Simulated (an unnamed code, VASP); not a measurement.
# HfS2: VASP beside the unnamed code, part 2 of 2

One calculation is typed for both programs; each brings its own data sets. How far apart do they land? The cell is taken from a series of runs on this material, whose earlier steps may have relaxed, scaled, displaced or heated it; both programs get it as it stands.

VASP 6.6.1 and the unnamed code.

So far: Starting point; VASP: zone-centre phonons, PBEsol.

**2. VASP: zone-centre phonons, PBEsol (continued)**

Level of this step: PBEsol; plane waves and PAW (Hf_pv, S) (VASP).

Numbers of over 12 decimals in the logs are rounded to 6 here.

Parts of OUTCAR (step 2):

```text
ion  position               nearest neighbor table
   1  0.000  0.000  0.000-   2 2.53   3 2.53   3 2.53   2 2.53   2 2.53   3 2.53
   2  0.667  0.333  0.760-   1 2.53   1 2.53   1 2.53
   3  0.333  0.667  0.240-   1 2.53   1 2.53   1 2.53

  LATTYP: Found a hexagonal cell.
 ALAT       =     3.5969008630
 C/A-ratio  =     1.6746133874

 Subroutine GETGRP returns: Found 12 space group operations
 (whereof 12 operations were pure point group operations)

The static configuration has the point symmetry D_3d.

 Found     43 irreducible k-points:

   k-points           NKPTS =     43   k-points in BZ     NKDIM =     43   number of bands    NBANDS=     17

   dimension x,y,z NGX =    28 NGY =   28 NGZ =   48
   dimension x,y,z NGXF=    56 NGYF=   56 NGZF=   96

   ENCUT  =  500.0 eV  36.75 Ry    6.06 a.u.   6.56  6.56 10.98*2*pi/ulx,y,z

   NELECT =      22.0000    total number of electrons

 k-points in reciprocal lattice and weights: Automatic mesh
   0.00000000  0.00000000  0.00000000       0.003
   0.11111111  0.00000000  0.00000000       0.019
   0.22222222  0.00000000  0.00000000       0.019
   0.33333333  0.00000000  0.00000000       0.019
   0.44444444  0.00000000  0.00000000       0.019
   0.11111111  0.11111111  0.00000000       0.019
   0.22222222  0.11111111  0.00000000       0.037
   0.33333333  0.11111111  0.00000000       0.037
   0.44444444  0.11111111  0.00000000       0.019
[...]
0.33333333  0.22222222  0.50000000       0.037
   0.33333333  0.33333333  0.50000000       0.006

 average (electrostatic) potential at core
       1 -38.9594       2 -87.4024       3 -87.4024

  Total       -0.2358589     -0.2358589     -0.1696541     -0.0000000      0.0000000      0.0000000
  in kB       -5.5992820     -5.5992820     -4.0275824     -0.0000000      0.0000000      0.0000000
  external PRESSURE =      -5.0753821 kB  Pullay stress =       0.0000000 kB

  energy-cutoff  :      500.00
  volume of cell :       67.49
      direct lattice vectors                 reciprocal lattice vectors
     3.596900863  0.000000000  0.000000000     0.278017115  0.160513256  0.000000000
    -1.798450432  3.115007522  0.000000000     0.000000000  0.321026512  0.000000000
     0.000000000  0.000000000  6.023418338     0.000000000  0.000000000  0.166018686

 POSITION                                       TOTAL-FORCE (eV/Angst)
 -----------------------------------------------------------------------------------
      0.00000      0.00000      0.00000        -0.000000      0.000000      0.000000
      1.79845      1.03834      4.57779        -0.000000     -0.000000      0.023785
     -0.00000      2.07667      1.44563         0.000000      0.000000     -0.023785
 -----------------------------------------------------------------------------------
    total drift:                               -0.000000      0.000000      0.000000

 MACROSCOPIC STATIC DIELECTRIC TENSOR (including local field effects in DFT)
 ------------------------------------------------------
          11.065998     0.000000     0.000000
          -0.000000    11.065998    -0.000000
          -0.000000     0.000000     5.021644
 ------------------------------------------------------

 PIEZOELECTRIC TENSOR (including local field effects)  for field in x, y, z        (C/m^2)
          XX          YY          ZZ          XY          YZ          ZX
  --------------------------------------------------------------------------------
  x     0.00000     0.00000     0.00000     0.00000     0.00000     0.00000
  y     0.00000     0.00000     0.00000     0.00000     0.00000     0.00000
  z     0.00000     0.00000     0.00000     0.00000     0.00000     0.00000

 BORN EFFECTIVE CHARGES (including local field effects) (in |e|, cummulative output)
 ---------------------------------------------------------------------------------
 ion    1
    1     6.93872     0.00000     0.00000
    2     0.00000     6.93872     0.00000
    3     0.00000    -0.00000     1.79412
 ion    2
    1    -3.46936     0.00000     0.00000
    2     0.00000    -3.46936     0.00000
    3    -0.00000     0.00000    -0.89706
 ion    3
    1    -3.46936     0.00000     0.00000
    2     0.00000    -3.46936     0.00000
    3     0.00000     0.00000    -0.89706

 Eigenvectors and eigenvalues of the dynamical matrix
 ----------------------------------------------------

   1 f  =    9.675705 THz    60.794245 2PiTHz  322.746767 cm-1    40.015481 meV
             X         Y         Z           dx          dy          dz
      0.000000  0.000000  0.000000    -0.000000   -0.000000   -0.000000
      1.798450  1.038336  4.577789    -0.000000   -0.000000   -0.707107
     -0.000000  2.076672  1.445629     0.000000    0.000000    0.707107

   2 f  =    9.164531 THz    57.582450 2PiTHz  305.695865 cm-1    37.901440 meV
             X         Y         Z           dx          dy          dz
      0.000000  0.000000  0.000000    -0.000000    0.000000    0.514043
      1.798450  1.038336  4.577789    -0.000000   -0.000000   -0.606531
     -0.000000  2.076672  1.445629     0.000000    0.000000   -0.606531

   3 f  =    7.718697 THz    48.498003 2PiTHz  257.468015 cm-1    31.921951 meV
             X         Y         Z           dx          dy          dz
      0.000000  0.000000  0.000000    -0.000000   -0.000000   -0.000000
      1.798450  1.038336  4.577789    -0.707107    0.000005    0.000000
     -0.000000  2.076672  1.445629     0.707107   -0.000005    0.000000

   4 f  =    7.718697 THz    48.498003 2PiTHz  257.468015 cm-1    31.921951 meV
             X         Y         Z           dx          dy          dz
      0.000000  0.000000  0.000000    -0.000000    0.000000    0.000000
      1.798450  1.038336  4.577789     0.000005    0.707107    0.000000
     -0.000000  2.076672  1.445629    -0.000005   -0.707107    0.000000

   5 f  =    4.491288 THz    28.219592 2PiTHz  149.813229 cm-1    18.574465 meV
             X         Y         Z           dx          dy          dz
      0.000000  0.000000  0.000000     0.513794   -0.000011   -0.000000
      1.798450  1.038336  4.577789    -0.606637    0.000013   -0.000000
     -0.000000  2.076672  1.445629    -0.606637    0.000013   -0.000000

   6 f  =    4.491288 THz    28.219592 2PiTHz  149.813229 cm-1    18.574465 meV
             X         Y         Z           dx          dy          dz
      0.000000  0.000000  0.000000     0.000011    0.513794    0.000000
      1.798450  1.038336  4.577789    -0.000013   -0.606637    0.000000
     -0.000000  2.076672  1.445629    -0.000013   -0.606637    0.000000

   7 f/i=    0.000923 THz     0.005797 2PiTHz    0.030775 cm-1     0.003816 meV
             X         Y         Z           dx          dy          dz
      0.000000  0.000000  0.000000    -0.000000    0.000000   -0.857764
      1.798450  1.038336  4.577789    -0.000000    0.000000   -0.363483
     -0.000000  2.076672  1.445629    -0.000000    0.000000   -0.363483

   8 f/i=    0.001757 THz     0.011042 2PiTHz    0.058620 cm-1     0.007268 meV
             X         Y         Z           dx          dy          dz
      0.000000  0.000000  0.000000     0.170372   -0.840827   -0.000000
      1.798450  1.038336  4.577789     0.072148   -0.356071   -0.000000
     -0.000000  2.076672  1.445629     0.072148   -0.356071   -0.000000

   9 f/i=    0.001757 THz     0.011042 2PiTHz    0.058620 cm-1     0.007268 meV
             X         Y         Z           dx          dy          dz
      0.000000  0.000000  0.000000    -0.840827   -0.170372    0.000000
      1.798450  1.038336  4.577789    -0.356071   -0.072148    0.000000
     -0.000000  2.076672  1.445629    -0.356071   -0.072148    0.000000

 MACROSCOPIC STATIC DIELECTRIC TENSOR IONIC CONTRIBUTION
 ------------------------------------------------------
          33.174591     0.000000    -0.000000
           0.000000    33.174591     0.000000
          -0.000000     0.000000     0.532404
 ------------------------------------------------------

 ELASTIC MODULI CONTR FROM IONIC RELAXATION (kBar)
 Direction    XX          YY          ZZ          XY          YZ          ZX
 --------------------------------------------------------------------------------
 XX        -488.7369   -315.8778   -681.7662      0.0000    261.7983     -0.0000
 YY        -315.8778   -488.7369   -681.7662      0.0000   -261.7983     -0.0000
 ZZ        -681.7662   -681.7662  -1155.3484      0.0000     -0.0000     -0.0000
 XY           0.0000      0.0000      0.0000    -86.4295     -0.0000    241.0995
 YZ         261.7983   -261.7983     -0.0000     -0.0000   -792.9968      0.0000
 ZX          -0.0000     -0.0000     -0.0000    241.0995      0.0000   -672.5590
 --------------------------------------------------------------------------------

 PIEZOELECTRIC TENSOR IONIC CONTR  for field in x, y, z        (C/m^2)
          XX          YY          ZZ          XY          YZ          ZX
  --------------------------------------------------------------------------------
  x     0.00000     0.00000     0.00000    -0.00000     0.00000     0.00000
  y     0.00000    -0.00000     0.00000    -0.00000    -0.00000     0.00000
  z     0.00000     0.00000    -0.00000     0.00000    -0.00000    -0.00000
```

**3. The unnamed code: zone-centre phonons, PBEsol**

Unnamed-code runs on norm-conserving files, of PseudoDojo where its log says so.

The same cell, functional and mesh now go to the unnamed code, which takes its cutoff from its data sets.

input.yaml reads:

```yaml
crystal:
  lattice:
    - [3.596900863, 0.0, 0.0]
    - [-1.7984504315, 3.1150075222, 0.0]
    - [0.0, 0.0, 6.0234183383]
  atoms:
    - { symbol: Hf, position: [0.0, 0.0, 0.0] }
    - { symbol: S, position: [0.6666666667, 0.3333333333, 0.7599985701] }
    - { symbol: S, position: [0.3333333333, 0.6666666667, 0.2400014299] }
kpoints:
  mp_grid: { grid: [9, 9, 4] }
hamiltonian:
  xc: pbesol
  pseudopotentials: { kind: nc, accuracy: standard }
scf:
  occupations: { method: fixed }
output:
  eigenvalues: true
phonons:
  method: dfpt
  dielectric: true
  rigid_motions: translations
```

Command:

```sh
dft run input.yaml --threads 8 --pin off --max-ram 14336MiB --backend cpu --events-out ev --progress --plain --runs-dir out
```

What it wrote:

```text
Engine: dft, aarch64-unknown-linux-gnu
Pseudopotentials: kind: nc
Pseudopotential: Hf, nc, valence charge 12, recommended cutoff 789.130201 eV (normal), Hf.nc.paw (PseudoDojo's, or run here from an input of PseudoDojo's; its table is named by hamiltonian.pseudopotentials.accuracy)
Pseudopotential: S, nc, valence charge 6, recommended cutoff 707.496042 eV (normal), S.nc.paw (PseudoDojo's, or run here from an input of PseudoDojo's; its table is named by hamiltonian.pseudopotentials.accuracy)
Functional definition: PBEsol
  exchange = pbesol_x
  correlation = pbesol_c
Crystal: 3 atoms, lattice volume = 67.489 Å³
Basis set: ecut = 789.130201 eV, 3381 PW (Γ), exchange–correlation on 72×72×120 points (8 copies of the dense FFT grid, shifted against one another)
Bands: 16, of which v1, the nominal top of the filled ones, is band 12 counted from 1 (11 counted from 0)
Symmetry: 12 space group operations
k-points: 95 of 324 (irreducible under 2 space group operations, time reversal used)
Non-local potential: Hf, projectors of the file, l = 0: 2, l = 1: 2, l = 2: 2, l = 3: 2
Non-local potential: S, projectors of the file, l = 0: 2, l = 1: 2, l = 2: 2
Initial density: superposition of atomic densities (chi_scale 0.1, normalization cell, long waves kept (reshape's long-wave potential 0.07 eV rms))
Initial wavefunctions: pseudopotential atomic-orbital guess
Functional: x = pbesol(κ = 0.804, μ = 0.123457), c = pbesol(β = 0.046)
SCF iter   1: F=—  HF=-2139.608170 eV  |F-HF|=—  |Δ(HF+E_count)|=         —  Δρ=4.68e-2  dr2=4.48e0  ethr=3.10e-3  ⟨swp⟩=5.8  Hψ=8368  notcnv=0  defer=161
preconditioner: auto → Resta (q_TF=auto, 2.296 Å⁻¹)  ε∞=5.9  [insulator: Δε(μ)=0.799 eV  Ē_g=8.134 eV  n_scr=22 (ndim 8)  ℏωp=18.1 eV  f_vac=0.005  ε∞_Penn≈5.9]
SCF iter   2: F=—  HF=-2138.721041 eV  |F-HF|=—  |Δ(HF+E_count)|=   8.87e-1  Δρ=2.06e-2  dr2=5.90e-1  ethr=3.10e-3  ⟨swp⟩=3.4  Hψ=3343  notcnv=0  defer=162
SCF iter   3: F=—  HF=-2138.583182 eV  |F-HF|=—  |Δ(HF+E_count)|=   1.38e-1  Δρ=7.16e-3  dr2=5.13e-2  ethr=2.46e-3  ⟨swp⟩=2.1  Hψ=2341  notcnv=0  defer=174
SCF iter   4: F=—  HF=-2138.576350 eV  |F-HF|=—  |Δ(HF+E_count)|=   6.83e-3  Δρ=2.01e-3  dr2=4.70e-3  ethr=2.14e-4  ⟨swp⟩=3.2  Hψ=2560  notcnv=0  defer=187
SCF iter   5: F=—  HF=-2138.577654 eV  |F-HF|=—  |Δ(HF+E_count)|=   1.30e-3  Δρ=5.65e-4  dr2=2.89e-4  ethr=1.96e-5  ⟨swp⟩=2.1  Hψ=2492  notcnv=0  defer=187
SCF iter   6: F=—  HF=-2138.578050 eV  |F-HF|=—  |Δ(HF+E_count)|=   3.95e-4  Δρ=8.91e-5  dr2=5.28e-6  ethr=1.20e-6  ⟨swp⟩=2.3  Hψ=2503  notcnv=0  defer=186
SCF iter   7: F=—  HF=-2138.578060 eV  |F-HF|=—  |Δ(HF+E_count)|=   1.05e-5  Δρ=2.32e-5  dr2=4.03e-7  ethr=2.20e-8  ⟨swp⟩=3.3  Hψ=3208  notcnv=0  defer=182
SCF iter   8: F=—  HF=-2138.578017 eV  |F-HF|=—  |Δ(HF+E_count)|=   4.30e-5  Δρ=5.02e-6  dr2=1.99e-8  ethr=1.68e-9  ⟨swp⟩=2.1  Hψ=2323  notcnv=0  defer=176
SCF iter   9: F=—  HF=-2138.578017 eV  |F-HF|=—  |Δ(HF+E_count)|=   3.48e-8  Δρ=1.16e-6  dr2=1.21e-9  ethr=8.31e-11  ⟨swp⟩=2.8  Hψ=2919  notcnv=0  defer=176
SCF iter  10: F=-2138.578017 eV  HF=-2138.578017 eV  |F-HF|=4.55e-13  |Δ(HF+E_count)|=  8.89e-10  Δρ=2.44e-7  dr2=6.15e-11  ethr=1.00e-12  ⟨swp⟩=15.9  Hψ=14495  notcnv=0
SCF 1 converged in 10 iterations: F = -2138.578017 eV  dr2 = 6.15e-11
NSCF: frozen V_eff on 4 k-points
DFPT response loops at Γ: preconditioner auto → Resta (q_TF=auto, 2.296 Å⁻¹)  ε∞=7.7 (no band partly filled); β = 1.00, the filter's whole step (`scf.mixing.beta` (0.50) is not read by the response loops at its default; to damp them type it under 1.00, their step now; it binds the ground state too); Broyden in place of MSR1
── the response to a field inside a basis, on 12×12×6 k-points: an SCF that follows is theirs, and a resumed run solves both again ──
Bands: 13, of which v1, the nominal top of the filled ones, is band 12 counted from 1 (11 counted from 0)
k-points: 234 of 864 (irreducible under 4 space group operations)
Initial density: handed on by an earlier stage of this run
Initial wavefunctions: pseudopotential atomic-orbital guess (no wavefunctions were taken with the density)
Eigensolver: Dense (234 Hₖ)
SCF iter   1: F=—  HF=-2138.575396 eV  |F-HF|=—  |Δ(HF+E_count)|=         —  Δρ=9.82e-5  dr2=4.45e-6  ethr=1.00e-1
preconditioner: auto → Resta (q_TF=auto, 2.296 Å⁻¹)  ε∞=8.3  [insulator: Δε(μ)=1.068 eV  Ē_g=6.710 eV  n_scr=22 (ndim 8)  ℏωp=18.1 eV  f_vac=0.022  ε∞_Penn≈8.3]
SCF iter   2: F=—  HF=-2138.575396 eV  |F-HF|=—  |Δ(HF+E_count)|=   6.70e-7  Δρ=4.78e-5  dr2=4.99e-7  ethr=1.86e-8
SCF iter   3: F=-2138.575397 eV  HF=-2138.575397 eV  |F-HF|=4.39e-8  |Δ(HF+E_count)|=   5.16e-7  Δρ=1.32e-5  dr2=3.87e-8  ethr=2.08e-9
SCF 1 converged in 3 iterations: F = -2138.575397 eV  dr2 = 3.87e-8
DFPT response loops at Γ: preconditioner auto → Resta (q_TF=auto, 2.296 Å⁻¹)  ε∞=7.5 (no band partly filled); β = 1.00, the filter's whole step (`scf.mixing.beta` (0.50) is not read by the response loops at its default; to damp them type it under 1.00, their step now; it binds the ground state too); Broyden in place of MSR1
WARN: field response: ε∞ stands inside a basis, on 12×12×6 points; the force constants stand on the 9×9×4 k-mesh, whose period is 12.40 times the interband length at k = (0.0000, 0.0000, 0.0000), direct gap 1.981 eV, under 14: take them and everything formed from them as unconverged, and compare with a denser kpoints.mp_grid
SCF converged after 10 iterations
Free energy (F): -2138.578017 eV
Harris-Foulkes:  -2138.578017 eV  (|F-HF|=4.55e-13)
Internal energy: -2138.578017 eV  (E = F + TS)
E sigma→0 (E₀):  -2138.578017 eV
Fermi energy:    7.029416 eV
--- Per-component energies (eV) ---
  E_band       = -215.612435
  E_kinetic    = 601.878460
  E_local      = -1543.254038  (includes V_loc(G=0)·N_el)
  E_nonlocal   = 155.417174
  E_hartree    = 491.911467
  E_xc         = -556.944955
  E_vxc        = -413.477107  (∫ρ·V_xc dr)
  E_ewald      = -1287.586125
  E_smearing   = -0.000000  (= −TS)
  E_closure    = 0.000000  (closes the sum)
  Σ components = -2138.578017   (vs F -2138.578017, Δ=0.00e0)
--- Band table (eV; the first three rows and the last of 95) ---
  k-point 0: bands = [... 8 lower, 4.2797, 6.9319, 7.0294, 7.0294, 9.0104, 9.0104, 9.5836, 12.4692]
  k-point 1: bands = [... 8 lower, 4.2941, 6.1102, 6.9781, 6.9781, 8.9937, 8.9937, 9.8122, 12.7218]
  k-point 2: bands = [... 8 lower, 4.3088, 5.2345, 6.9277, 6.9277, 8.9770, 8.9770, 9.9203, 12.9049]
  k-point 94: bands = [... 8 lower, 4.4896, 4.8212, 4.9510, 5.9168, 9.5430, 9.6494, 11.2108, 12.3729]
--- Phonons (Γ-DFPT): 4 representative perturbations + reference, on 95 of 324 k-points (Σ response iterations 12) ---
  k mesh reduced under 2 symmetry operations, with k and −k counted as one. Each operation leaves every solved perturbation unchanged. A smaller set is not considered because the run solves the response to a homogeneous field
  ASR residual: 4.562e-4 → 0.000e0 eV/Å²; symmetrization residual: 4.451e-6 eV/Å²
  ASR residual per site (eV/Å²): 4.56e-4 6.69e-5 6.69e-5
  Γ frequencies (cm⁻¹): 0.00 0.00 0.00 149.76 149.76 256.75 256.75 305.02 322.22
  ε∞ (high-frequency dielectric tensor):
       10.438286    -0.000000     0.000000
       -0.000000    10.438286    -0.000000
        0.000000    -0.000000     4.995481
  ε⁰ (static dielectric tensor: ions relaxed, cell fixed):
       41.852335     0.000000    -0.000000
        0.000000    41.852335     0.000000
       -0.000000     0.000000     5.524523
  ε⁰ − ε∞ (ionic part):
       31.414049     0.000000    -0.000000
        0.000000    31.414049     0.000000
       -0.000000     0.000000     0.529041
  softest optical mode at Γ: 149.76 cm⁻¹; the repairs (sum rule, projections) moved no ω² at Γ by more than (1.02 cm⁻¹)²
  Born effective charges Z* (e; rows j = field, columns β = displacement):
    site 0:
         6.75174   -0.00000   -0.00000
         0.00000    6.75174    0.00000
        -0.00000    0.00000    1.78451
    site 1:
        -3.37587   -0.00000    0.00000
        -0.00000   -3.37587   -0.00000
         0.00000   -0.00000   -0.89226
    site 2:
        -3.37587    0.00000   -0.00000
        -0.00000   -3.37587   -0.00000
         0.00000   -0.00000   -0.89226
  Z* charge neutrality: 4.626e-3 e pre-enforcement
  solved inside a basis spanned on kpoints, on 12×12×6 k-points, its susceptibility summed on 18×18×10: ε∞ is read to err by 3.5e-2, Z* by 4.9e-2 e (field_mesh: kpoints solves on kpoints); Z* is corrected for what the basis lacks
  optical modes at Γ without the LO–TO term, one row a degenerate level:
      ω (cm⁻¹)  modes    IR ((D/Å)²/amu)
        149.76      2            44.5889
        256.75      2             0.0000
        305.02      1             1.5574
        322.22      1             0.0000
  optical modes at Γ + LO–TO along q̂ = [1.0000, 0.0000, 0.0000]:
      ω (cm⁻¹)  modes    IR ((D/Å)²/amu)
        149.76      1            22.2945
        256.75      2             0.0000
[...]
optical modes at Γ + LO–TO along q̂ = [0.0000, 1.0000, 0.0000]:
      ω (cm⁻¹)  modes    IR ((D/Å)²/amu)
[...]
256.75      2             0.0000
        299.88      1            22.2945
        305.02      1             1.5574
        322.22      1             0.0000
  optical modes at Γ + LO–TO along q̂ = [0.0000, 0.0000, 1.0000]:
      ω (cm⁻¹)  modes    IR ((D/Å)²/amu)
        149.76      2            44.5889
        256.75      2             0.0000
        320.76      1             1.5574
        322.22      1             0.0000
```

Run time: 42 s. Hardware: 8 threads of Arm Neoverse V2, shared host; peak memory 1.5 GiB.

Reading the cycles: dr2 is the Hartree energy of the density residual (eV), the measure of convergence; HF is the Harris–Foulkes estimate of the energy, which meets the free energy F at convergence.

**4. Differences**

Known differences besides the potentials themselves: fixed occupations in the unnamed code, narrow Gaussian smearing in VASP; VASP's response is taken on the typed mesh, the unnamed code refines its own for the field response alone; the data sets hold 24 valence electrons in the unnamed code (on norm-conserving files, of PseudoDojo where its log says so) and 22 in VASP; the cutoff is 789.13 eV in the unnamed code and 500 eV in VASP. Total energies have different zeros and are not compared.

Compared:

| quantity | unnamed code | VASP | difference |
| --- | --- | --- | --- |
| ε∞ xx | 10.44 | 11.07 | -5.67 % |
| ε∞ yy | 10.44 | 11.07 | -5.67 % |
| ε∞ zz | 5.00 | 5.02 | -0.52 % |
| Born charge of Hf1 (mean of the diagonal) (e) | 5.10 | 5.22 | -0.13 |
| Born charge of S2 (mean of the diagonal) (e) | -2.55 | -2.61 | +0.06 |
| optical mode 1 to 2 (cm⁻¹) | 149.8 | 149.8 | -0.04 % |
| optical mode 3 to 4 (cm⁻¹) | 256.8 | 257.5 | -0.28 % |
| optical mode 5 (cm⁻¹) | 305.0 | 305.7 | -0.22 % |
| optical mode 6 (cm⁻¹) | 322.2 | 322.7 | -0.16 % |

Modes are paired by rising frequency, not by their patterns, so a pair may set unlike modes beside each other; they are those without the splitting of longitudinal modes.

**5. Summary of results**

| Property | Result |
| --- | --- |
| r.m.s. difference of the optical zone-centre modes, each program's sorted by frequency (zone-centre phonons, PBEsol) | 0.54 cm⁻¹ |
| difference in ε∞ xx (zone-centre phonons, PBEsol) | -5.7 % |

**Reading.** The r.m.s. difference of the optical zone-centre modes, each program's sorted by frequency is 0.54 cm⁻¹ (zone-centre phonons, PBEsol). The data sets hold unlike numbers of valence electrons (24 in the unnamed code and 22 in VASP), so part of the differences may come from the potentials. Among the rows given in per cent, the largest difference of the zone-centre phonons, PBEsol pair is in ε∞ xx, -5.7 %. How closely two codes agree says nothing of how well the functional describes the real material.

[Lines on the potential files, build, host, timing and source positions are cut from VASP's logs without a mark.]

[Logs are printed without paths, hosts, clocks, repeated set-up lines and the standing remarks that a program may print on its own settings, such as how far it seeks lower states.]

[Hosts, paths, dates, database ids (printed as entryN), source tags and the programs' standing remarks are cut or masked in the printed files.]

[VASP runs that did not converge can be left out without a line of their own.]
